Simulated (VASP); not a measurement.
# LiPb (R-3m) in VASP: further runs

Runs on LiPb. Level: r2SCAN. Tasks: single point.

All numbers are computed with VASP 6.6.1; they aren't measurements. Logs are shortened: lines on timing, memory, paths and dates and some standing lists are left out, and cuts for length are marked.

## Step 1: The cell of the first run

The structure is trigonal, space group R-3m (No. 166). Conventional cell: a = 4.837 Å, b = 4.837 Å, c = 6.002 Å, α = 90.00°, β = 90.00°, γ = 120.00°. Within 3.9 Å of Li (site symmetry -3m) lie 8 Pb at 2.97 to 3.00 Å and 6 Li at 3.44 Å. Pb (site symmetry -3m) has 8 Li at 2.97 to 3.00 Å and 6 Pb at 3.44 Å within 3.9 Å.

## Step 2: Single point, r2SCAN (strain -0.030 along x and y, -0.030 along z)

The input, POSCAR:

```
LiPb
1.0
    2.4186952754      1.3964343683      2.0007899000
   -2.4186952754      1.3964343683      2.0007899000
    0.0000000000     -2.7928687367      2.0007899000
Li Pb
1 1
Direct
    0.5000000000      0.5000000000      0.5000000000
    0.0000000000      0.0000000000      0.0000000000
```

The input, INCAR.step1:

```
PREC = Accurate ; ENCUT = 520
ISMEAR = 0 ; SIGMA = 0.15
LREAL = F ; LASPH = T
NELM = 60 ; NBANDS = 16
GGA = PE ; ALGO = Normal
EDIFF = 1E-4 ; LWAVE = T
LCHARG = F
```

The input, INCAR.step2:

```
PREC = Accurate ; ENCUT = 520
EDIFF = 1E-6 ; ISMEAR = 0
SIGMA = 0.15 ; LREAL = F
LASPH = T ; NELM = 60
ALGO = Normal ; ISIF = 2
LWAVE = F ; LCHARG = T
METAGGA = R2SCAN ; LMIXTAU = T
LELF = T ; LVHAR = T
NBANDS = 16 ; ISTART = 1
```

The input, KPOINTS:

```
regular mesh
0
Gamma
  12 12 12
```

Potentials or basis: VASP PAW PBE potentials, release 64 (Li_sv, Pb_d).

On the command line:

```sh
cat potpaw_PBE.64/Li_sv/POTCAR potpaw_PBE.64/Pb_d/POTCAR > POTCAR
cp INCAR.step1 INCAR
mpirun -np 1 vasp_std > vasp.out
cp INCAR.step2 INCAR
mpirun -np 1 vasp_std > vasp.out
```

OUTCAR:

```text
PREC = Accurate
   ENCUT = 520
   EDIFF = 1E-6
   ISMEAR = 0
   LREAL = F
   LASPH = T
   NELM = 60
   ISIF = 2
   METAGGA = R2SCAN
   ISTART = 1

 ion  position               nearest neighbor table
   1  0.500  0.500  0.500-   2 2.97   2 2.97   2 2.97   2 2.97   2 2.97   2 2.97   2 3.00   2 3.00

   2  0.000  0.000  0.000-   1 2.97   1 2.97   1 2.97   1 2.97   1 2.97   1 2.97   1 3.00   1 3.00

  LATTYP: Found a trigonal (rhomboedric) cell.
 ALAT       =     3.4355896152
 COS(alpha) =     0.0087350608

  Lattice vectors:

 A1 = (   2.4186952754,   1.3964343683,   2.0007899000)
 A2 = (  -2.4186952754,   1.3964343683,   2.0007899000)
 A3 = (   0.0000000000,  -2.7928687367,   2.0007899000)

Analysis of symmetry for initial positions (statically):
=====================================================================
 Subroutine PRICEL returns:
 Original cell was already a primitive cell.

 Routine SETGRP: Setting up the symmetry group for a
 trigonal (rhombohedral) supercell.

 Subroutine GETGRP returns: Found 12 space group operations
 (whereof 12 operations were pure point group operations)
 out of a pool of 12 trial point group operations.

The static configuration has the point symmetry D_3d.

Analysis of symmetry for dynamics (positions and initial velocities):
=====================================================================
 Subroutine PRICEL returns:
 Original cell was already a primitive cell.

 Routine SETGRP: Setting up the symmetry group for a
 trigonal (rhombohedral) supercell.

 Subroutine GETGRP returns: Found 12 space group operations
 (whereof 12 operations were pure point group operations)
 out of a pool of 12 trial point group operations.

The dynamic configuration has the point symmetry D_3d.

 Subroutine INISYM returns: Found 12 space group operations
 (whereof 12 operations are pure point group operations),
 and found     1 'primitive' translations

----------------------------------------------------------------------------------------

                                     Primitive cell

  volume of cell :      40.5466

  direct lattice vectors                    reciprocal lattice vectors
     2.418695275  1.396434368  2.000789900     0.206723023  0.119351593  0.166600868
    -2.418695275  1.396434368  2.000789900    -0.206723023  0.119351593  0.166600868
[... 78 lines left out ...]
   ICHARG =      0    charge: 1-file 2-atom 10-const
   ISPIN  =      1    spin polarized calculation?
   LNONCOLLINEAR =      F non collinear calculations
   LSORBIT =      F    spin-orbit coupling
   LASPH  =      T    aspherical Exc in radial PAW
   ENCUT  =  520.0 eV  38.22 Ry    6.18 a.u.   6.39  6.39  6.39*2*pi/ulx,y,z
   NELM   =     60;   NELMIN=  2; NELMDL=  0     # of ELM steps
   EDIFF  = 0.1E-05   stopping-criterion for ELM
   LREAL  =      F    real-space projection
   EDIFFG = 0.1E-04   stopping-criterion for IOM
   NSW    =      0    number of steps for IOM
   IBRION =     -1    ionic relax: 0-MD 1-quasi-New 2-CG
   NFREE  =      0    steps in history (QN), initial steepest desc. (CG)
   ISIF   =      2    stress and relaxation
   ISYM   =      2    0-nonsym 1-usesym 2-fastsym
   POTIM  = 0.5000    time-step for ionic-motion
   TEBEG  =    0.0;   TEEND  =   0.0 temperature during run
   PSTRESS=    0.0 pullay stress
   NELECT =      17.0000    total number of electrons
   NUPDOWN=      -1.0000    fix difference up-down
   EMIN   =  10.00;   EMAX   =-10.00  energy-range for DOS
   EFERMI =   0.00;   METHOD = LEGACY
   ISMEAR =     0;   SIGMA  =   0.15  broadening in eV -4-tet -1-fermi 0-gaus
   EFERMI_NEDOS =   21; number of points for ismear=-14 and -15
   IALGO  =     38    algorithm
   IMIX   =      4    mixing-type and parameters
     AMIX     =   0.40;   BMIX     =  1.00
     AMIX_MAG =   1.60;   BMIX_MAG =  1.00
  volume/ion in A,a.u.               =      20.27       136.81
  Fermi-wavevector in a.u.,A,eV,Ry     =   1.225292  2.315466 20.426984  1.501341
  Thomas-Fermi vector in A             =   2.360335
   LORBIT       =      0    0 simple, 1 ext, 2 COOP (PROOUT), +10 PAW based schemes
   METAGGA = R2SCAN    functional components
   LHFCALC =     F    Hartree Fock is set to
   AEXX    =    0.0000 exact exchange contribution
   IVDW    =     0    specifies the selected vdW correction
   LEPSILON=     F    determine dielectric tensor
   LRPA    =     F    only Hartree local field effects (RPA)
 non-spin polarized calculation
 Gauss-broadening in eV      SIGMA  =   0.15
  energy-cutoff  :      520.00
  volume of cell :       40.55
 maximum number of plane-waves:      1112
 NGX is ok and might be reduce to    28
   NGX = 13   NGY = 13   NGZ = 13

 number of electron      16.9999994 magnetization

 Free energy of the ion-electron system (eV)
  ---------------------------------------------------
  ext. energy  EPLUGINS =         0.00000000
  ---------------------------------------------------
  free energy    TOTEN  =       -59.27509096 eV

  energy without entropy =      -59.26622929  energy(sigma->0) =      -59.27066013

 E-fermi :   6.4345     XC(G=0): -10.6090

 val. band max:        6.4119287587   @ k =   0.4167   0.2500   0.0833
 cond. band min:       6.4396676463   @ k =   0.5000   0.2500  -0.0000
 fundamental gap:      0.0277388876
 Fermi energy:         6.4345210325

 k-point     1 :       0.0000    0.0000    0.0000
  band No.  band energies     occupation
      1     -42.1476      2.00000
      2     -11.2604      2.00000
      3     -11.2604      2.00000
      4     -10.9081      2.00000
      5     -10.9081      2.00000
      6     -10.9049      2.00000
[... 433 lines left out ...]
      3     -11.0496      2.00000
      4     -11.0087      2.00000
      5     -10.9452      2.00000
      6     -10.9248      2.00000
[... 8 lines left out ...]
     15      18.5413      0.00000
     16      19.8906      0.00000

 [... further k-points ...]
[... 5 lines left out ...]
  --------------------------------------------------------------------------------------
  -------------------------------------------------------------------------------------
  Total        1.0265243      1.0265243      0.8903099      0.0000000     -0.0000000      0.0000000
  in kB       40.5625639     40.5625639     35.1801257      0.0000000     -0.0000000      0.0000000
  external PRESSURE =      38.7684179 kB  Pullay stress =       0.0000000 kB

 VOLUME and BASIS-vectors are now :
 -----------------------------------------------------------------------------
  energy-cutoff  :      520.00
  volume of cell :       40.55
      direct lattice vectors                 reciprocal lattice vectors
     2.418695275  1.396434368  2.000789900     0.206723023  0.119351593  0.166600868
    -2.418695275  1.396434368  2.000789900    -0.206723023  0.119351593  0.166600868
     0.000000000 -2.792868737  2.000789900     0.000000000 -0.238703186  0.166600868

 POSITION                                       TOTAL-FORCE (eV/Angst)
 -----------------------------------------------------------------------------------
      0.00000     -0.00000      3.00118        -0.000000      0.000000      0.000000
      0.00000      0.00000      0.00000         0.000000     -0.000000     -0.000000
 -----------------------------------------------------------------------------------
    total drift:                               -0.000000     -0.000000      0.000000

  FREE ENERGIE OF THE ION-ELECTRON SYSTEM (eV)
  ---------------------------------------------------
  free  energy   TOTEN  =       -59.2750909598 eV

  energy  without entropy=      -59.2662292936  energy(sigma->0) =      -59.27066013
```

OUTCAR.step1:

```text
PREC = Accurate
   ENCUT = 520
   ISMEAR = 0
   LREAL = F
   LASPH = T
[... 679 lines left out ...]
 -----------------------------------------------------------------------------------
      0.00000     -0.00000      3.00118         0.000000      0.000000     -0.000000
      0.00000      0.00000      0.00000        -0.000000      0.000000      0.000000
 -----------------------------------------------------------------------------------
    total drift:                               -0.000000     -0.000000      0.000000

  FREE ENERGIE OF THE ION-ELECTRON SYSTEM (eV)
  ---------------------------------------------------
  free  energy   TOTEN  =        -5.9449952481 eV

  energy  without entropy=       -5.9358092388  energy(sigma->0) =       -5.94040224
```

OSZICAR.step1:

```text
N       E                     dE             d eps       ncg     rms          rms(c)
DAV:   1     0.130624820121E+03    0.13062E+03   -0.77912E+03  6088   0.118E+03
DAV:   2     0.302023516960E+01   -0.12760E+03   -0.12275E+03  6616   0.312E+02
DAV:   3    -0.583075711430E+01   -0.88510E+01   -0.87301E+01 11464   0.728E+01
DAV:   4    -0.600549216346E+01   -0.17474E+00   -0.17412E+00  7240   0.834E+00
DAV:   5    -0.601173563405E+01   -0.62435E-02   -0.62389E-02  9696   0.160E+00    0.125E+00
DAV:   6    -0.595865491714E+01    0.53081E-01   -0.63705E-02  7928   0.403E+00    0.573E-01
DAV:   7    -0.594606921563E+01    0.12586E-01   -0.23042E-02  8544   0.212E+00    0.156E-01
DAV:   8    -0.594499167350E+01    0.10775E-02   -0.16424E-03  8936   0.515E-01    0.164E-02
DAV:   9    -0.594499524814E+01   -0.35746E-05   -0.10313E-04  6560   0.110E-01
   1 F= -.59449952E+01 E0= -.59404022E+01  d E =-.918601E-02
```

Wall time 8.2 min (1 thread of Intel Xeon Platinum 8259CL at 2.50GHz (Skylake/Cascade Lake), shared host); peak memory 0.25 GiB.

Results:

```
Free energy            : -59.2751 eV
Band gap on the k mesh : zero (an odd number of electrons rules out a gap without spin polarisation)
```

Levels at points of the mesh, in eV from the Fermi level:
```csv
k point,band 7,band 8,band 9,band 10,band 11,band 12
"(0.00, 0.00, 0.00)",-11.65,2.43,2.43,2.54,6.96,6.96
"(0.50, 0.00, 0.00)",-9.79,-4.66,5.11,5.17,7.19,8.26
"(0.50, 0.50, 0.00)",-7.65,-3.41,-3.34,2.73,7.43,9.53
"(0.50, 0.50, 0.50)",-5.62,-1.01,-0.89,-0.89,2.69,2.81
```

Caveat: the cell differs from its parent crystal (strain -0.030 along x and y, -0.030 along z); the cutoff is under 1.25 times the usual one of these potentials, so pressure, stress and relaxed cells hold a basis-set (Pulay) error; the PAW data sets were made with another functional, which shifts forces and pressure a little; spin-orbit coupling is left out, which moves the levels of the heavy elements.

## Step 3: Single point, r2SCAN (strain -0.030 along x and y, -0.015 along z)

The input, POSCAR:

```
LiPb
1.0
    2.4186952754      1.3964343683      2.0317299500
   -2.4186952754      1.3964343683      2.0317299500
    0.0000000000     -2.7928687367      2.0317299500
Li Pb
1 1
Direct
    0.5000000000      0.5000000000      0.5000000000
    0.0000000000      0.0000000000      0.0000000000
```

The input, INCAR.step1:

```
PREC = Accurate
ENCUT = 520
ISMEAR = 0
SIGMA = 0.15
LREAL = False
LASPH = True
NELM = 100
NBANDS = 16
GGA = PE
ALGO = Normal
EDIFF = 1E-4
LWAVE = True
LCHARG = False
```

The input, INCAR.step2:

```
PREC = Accurate
ENCUT = 520
EDIFF = 1E-7
ISMEAR = 0
SIGMA = 0.15
LREAL = False
LASPH = True
NELM = 100
ALGO = Normal
ISIF = 2
LWAVE = False
LCHARG = True
METAGGA = R2SCAN
LMIXTAU = True
LELF = True
LVHAR = True
NBANDS = 16
ISTART = 1
```

The input, KPOINTS:

```
Automatic mesh
0
Gamma
  12 12 12
```

Potentials or basis: VASP PAW PBE potentials, release 64 (Li_sv, Pb_d).

On the command line:

```sh
cat potpaw_PBE.64/Li_sv/POTCAR potpaw_PBE.64/Pb_d/POTCAR > POTCAR
cp INCAR.step1 INCAR
mpirun -np 1 vasp_std > vasp.out
cp INCAR.step2 INCAR
mpirun -np 1 vasp_std > vasp.out
```

OUTCAR:

```text
PREC = Accurate
   ENCUT = 520
   EDIFF = 1E-7
   ISMEAR = 0
   LREAL = False
   LASPH = True
   NELM = 100
   ISIF = 2
   METAGGA = R2SCAN
   ISTART = 1

 ion  position               nearest neighbor table
   1  0.500  0.500  0.500-   2 2.97   2 2.97   2 2.97   2 2.97   2 2.97   2 2.97   2 3.05   2 3.05

   2  0.000  0.000  0.000-   1 2.97   1 2.97   1 2.97   1 2.97   1 2.97   1 2.97   1 3.05   1 3.05

  LATTYP: Found a trigonal (rhomboedric) cell.
 ALAT       =     3.4536998089
 COS(alpha) =     0.0191036125

  Lattice vectors:

[... 628 lines left out ...]
      4     -11.1483      2.00000
      5     -11.0858      2.00000
      6     -11.0683      2.00000
[... 8 lines left out ...]
     15      18.3925      0.00000
     16      19.4729      0.00000

 [... further k-points ...]
[... 5 lines left out ...]
  --------------------------------------------------------------------------------------
  -------------------------------------------------------------------------------------
  Total        0.9058263      0.9058263      0.6121611     -0.0000000     -0.0000000      0.0000000
  in kB       35.2481720     35.2481720     23.8208558     -0.0000000     -0.0000000      0.0000000
  external PRESSURE =      31.4390666 kB  Pullay stress =       0.0000000 kB

 VOLUME and BASIS-vectors are now :
 -----------------------------------------------------------------------------
  energy-cutoff  :      520.00
  volume of cell :       41.17
      direct lattice vectors                 reciprocal lattice vectors
     2.418695275  1.396434368  2.031729950     0.206723023  0.119351593  0.164063799
    -2.418695275  1.396434368  2.031729950    -0.206723023  0.119351593  0.164063799
     0.000000000 -2.792868737  2.031729950     0.000000000 -0.238703186  0.164063799

 POSITION                                       TOTAL-FORCE (eV/Angst)
 -----------------------------------------------------------------------------------
      0.00000     -0.00000      3.04759         0.000000      0.000000      0.000000
      0.00000      0.00000      0.00000        -0.000000     -0.000000      0.000000
 -----------------------------------------------------------------------------------
    total drift:                               -0.000000     -0.000000      0.000000

  FREE ENERGIE OF THE ION-ELECTRON SYSTEM (eV)
  ---------------------------------------------------
  free  energy   TOTEN  =       -59.2871978933 eV

  energy  without entropy=      -59.2777637667  energy(sigma->0) =      -59.28248083
```

OUTCAR.step1:

```text
PREC = Accurate
   ENCUT = 520
   ISMEAR = 0
   LREAL = False
   LASPH = True
[... 680 lines left out ...]
      0.00000     -0.00000      3.04759        -0.000000      0.000000     -0.000000
      0.00000      0.00000      0.00000         0.000000      0.000000      0.000000
 -----------------------------------------------------------------------------------
    total drift:                               -0.000000     -0.000000      0.000000

  FREE ENERGIE OF THE ION-ELECTRON SYSTEM (eV)
  ---------------------------------------------------
  free  energy   TOTEN  =        -5.9608052515 eV

  energy  without entropy=       -5.9510867957  energy(sigma->0) =       -5.95594602
```

OSZICAR.step1:

```text
N       E                     dE             d eps       ncg     rms          rms(c)
DAV:   1     0.132529691561E+03    0.13253E+03   -0.77756E+03  6064   0.117E+03
DAV:   2     0.309379690612E+01   -0.12944E+03   -0.12434E+03  6696   0.312E+02
DAV:   3    -0.582725678737E+01   -0.89211E+01   -0.88083E+01 11392   0.730E+01
DAV:   4    -0.601841483365E+01   -0.19116E+00   -0.19064E+00  7216   0.851E+00
DAV:   5    -0.602492692112E+01   -0.65121E-02   -0.65106E-02  9856   0.159E+00    0.122E+00
DAV:   6    -0.597384974812E+01    0.51077E-01   -0.61878E-02  8016   0.395E+00    0.565E-01
DAV:   7    -0.596181667034E+01    0.12033E-01   -0.22415E-02  8464   0.208E+00    0.156E-01
DAV:   8    -0.596080082216E+01    0.10158E-02   -0.15903E-03  8744   0.508E-01    0.162E-02
DAV:   9    -0.596080525149E+01   -0.44293E-05   -0.10535E-04  6576   0.109E-01
   1 F= -.59608053E+01 E0= -.59559460E+01  d E =-.971846E-02
```

Wall time 7.3 min (1 thread of Intel Xeon Platinum 8259CL at 2.50GHz (Skylake/Cascade Lake), shared host); peak memory 0.25 GiB.

What came out:

| Property | Result |
| --- | --- |
| Free energy | -59.2872 eV |
| Band gap on the k mesh | zero (an odd number of electrons rules out a gap without spin polarisation) |

Caveat: the cell differs from its parent crystal (strain -0.030 along x and y, -0.015 along z); the cutoff is under 1.25 times the usual one of these potentials, so pressure, stress and relaxed cells hold a basis-set (Pulay) error; the PAW data sets were made with another functional, which shifts forces and pressure a little; spin-orbit coupling is left out, which moves the levels of the heavy elements.

## Step 4: Single point, r2SCAN (strain -0.030 along x and y, +0.000 along z)

The input, POSCAR:

```
LiPb
1.0
    2.4186952754      1.3964343683      2.0626700000
   -2.4186952754      1.3964343683      2.0626700000
    0.0000000000     -2.7928687367      2.0626700000
Li Pb
1 1
Direct
    0.5000000000      0.5000000000      0.5000000000
    0.0000000000      0.0000000000      0.0000000000
```

The input, INCAR.step1:

```
SYSTEM = LiPb
ALGO = Normal
EDIFF = 1E-4
ENCUT = 520
GGA = PE
ISMEAR = 0
LASPH = .TRUE.
LCHARG = .FALSE.
LREAL = .FALSE.
LWAVE = .TRUE.
NBANDS = 16
NELM = 60
PREC = Accurate
SIGMA = 0.15
```

The input, INCAR.step2:

```
SYSTEM = LiPb
ALGO = Normal
EDIFF = 1E-6
ENCUT = 520
ISIF = 2
ISMEAR = 0
ISTART = 1
LASPH = .TRUE.
LCHARG = .FALSE.
LMIXTAU = .TRUE.
LREAL = .FALSE.
LWAVE = .FALSE.
METAGGA = R2SCAN
NBANDS = 16
NELM = 60
PREC = Accurate
SIGMA = 0.15
```

The input, KPOINTS:

```
k-points
0
G
  12 12 12
  0 0 0
```

On the command line:

```sh
cat potpaw_PBE.64/Li_sv/POTCAR potpaw_PBE.64/Pb_d/POTCAR > POTCAR
cp INCAR.step1 INCAR
mpirun -np 1 vasp_std > vasp.out
cp INCAR.step2 INCAR
mpirun -np 1 vasp_std > vasp.out
```

Wall time 7.3 min (1 thread of Intel Xeon Platinum 8259CL at 2.50GHz (Skylake/Cascade Lake), shared host); peak memory 0.26 GiB.

The run converged. Its results:

- Free energy: -59.2954 eV
- Band gap on the k mesh: zero (an odd number of electrons rules out a gap without spin polarisation)

Levels at points of the mesh, in eV from the Fermi level:
```tsv
k point	band 7	band 8	band 9	band 10	band 11	band 12
(0.00, 0.00, 0.00)	-11.45	2.34	2.34	2.70	6.87	6.91
(0.50, 0.00, 0.00)	-9.67	-4.50	4.89	5.10	6.93	8.06
(0.50, 0.50, 0.00)	-7.64	-3.35	-3.12	2.72	7.06	9.33
(0.50, 0.50, 0.50)	-5.74	-1.12	-0.74	-0.74	2.57	2.92
```

Caveat: the cell differs from its parent crystal (strain -0.030 along x and y, +0.000 along z); the cutoff is under 1.25 times the usual one of these potentials, so pressure, stress and relaxed cells hold a basis-set (Pulay) error; the PAW data sets were made with another functional, which shifts forces and pressure a little; spin-orbit coupling is left out, which moves the levels of the heavy elements.

## Step 5: The runs side by side

```tsv
cell	gap on the mesh (eV)
a = 3.436 Å, angles 89.5°, 2 atoms	none
a = 3.454 Å, angles 88.9°, 2 atoms	none
a = 3.472 Å, angles 88.3°, 2 atoms	none
```

Alike in all rows: task single point; level r2SCAN; potentials or basis VASP PAW PBE potentials, release 64 (Li_sv, Pb_d); no spin polarisation; k mesh 12 × 12 × 12; cutoff (eV) 520; smearing gaussian 0.15 eV.

Caveats: the cutoff is under 1.25 times the usual one of these potentials, so pressure, stress and relaxed cells hold a basis-set (Pulay) error; the PAW data sets were made with another functional, which shifts forces and pressure a little; spin-orbit coupling is left out, which moves the levels of the heavy elements.

Absolute energies hang on the potentials; compare differences alone.

The gap in the log of VASP goes by the Fermi energy; the results here count the filled bands.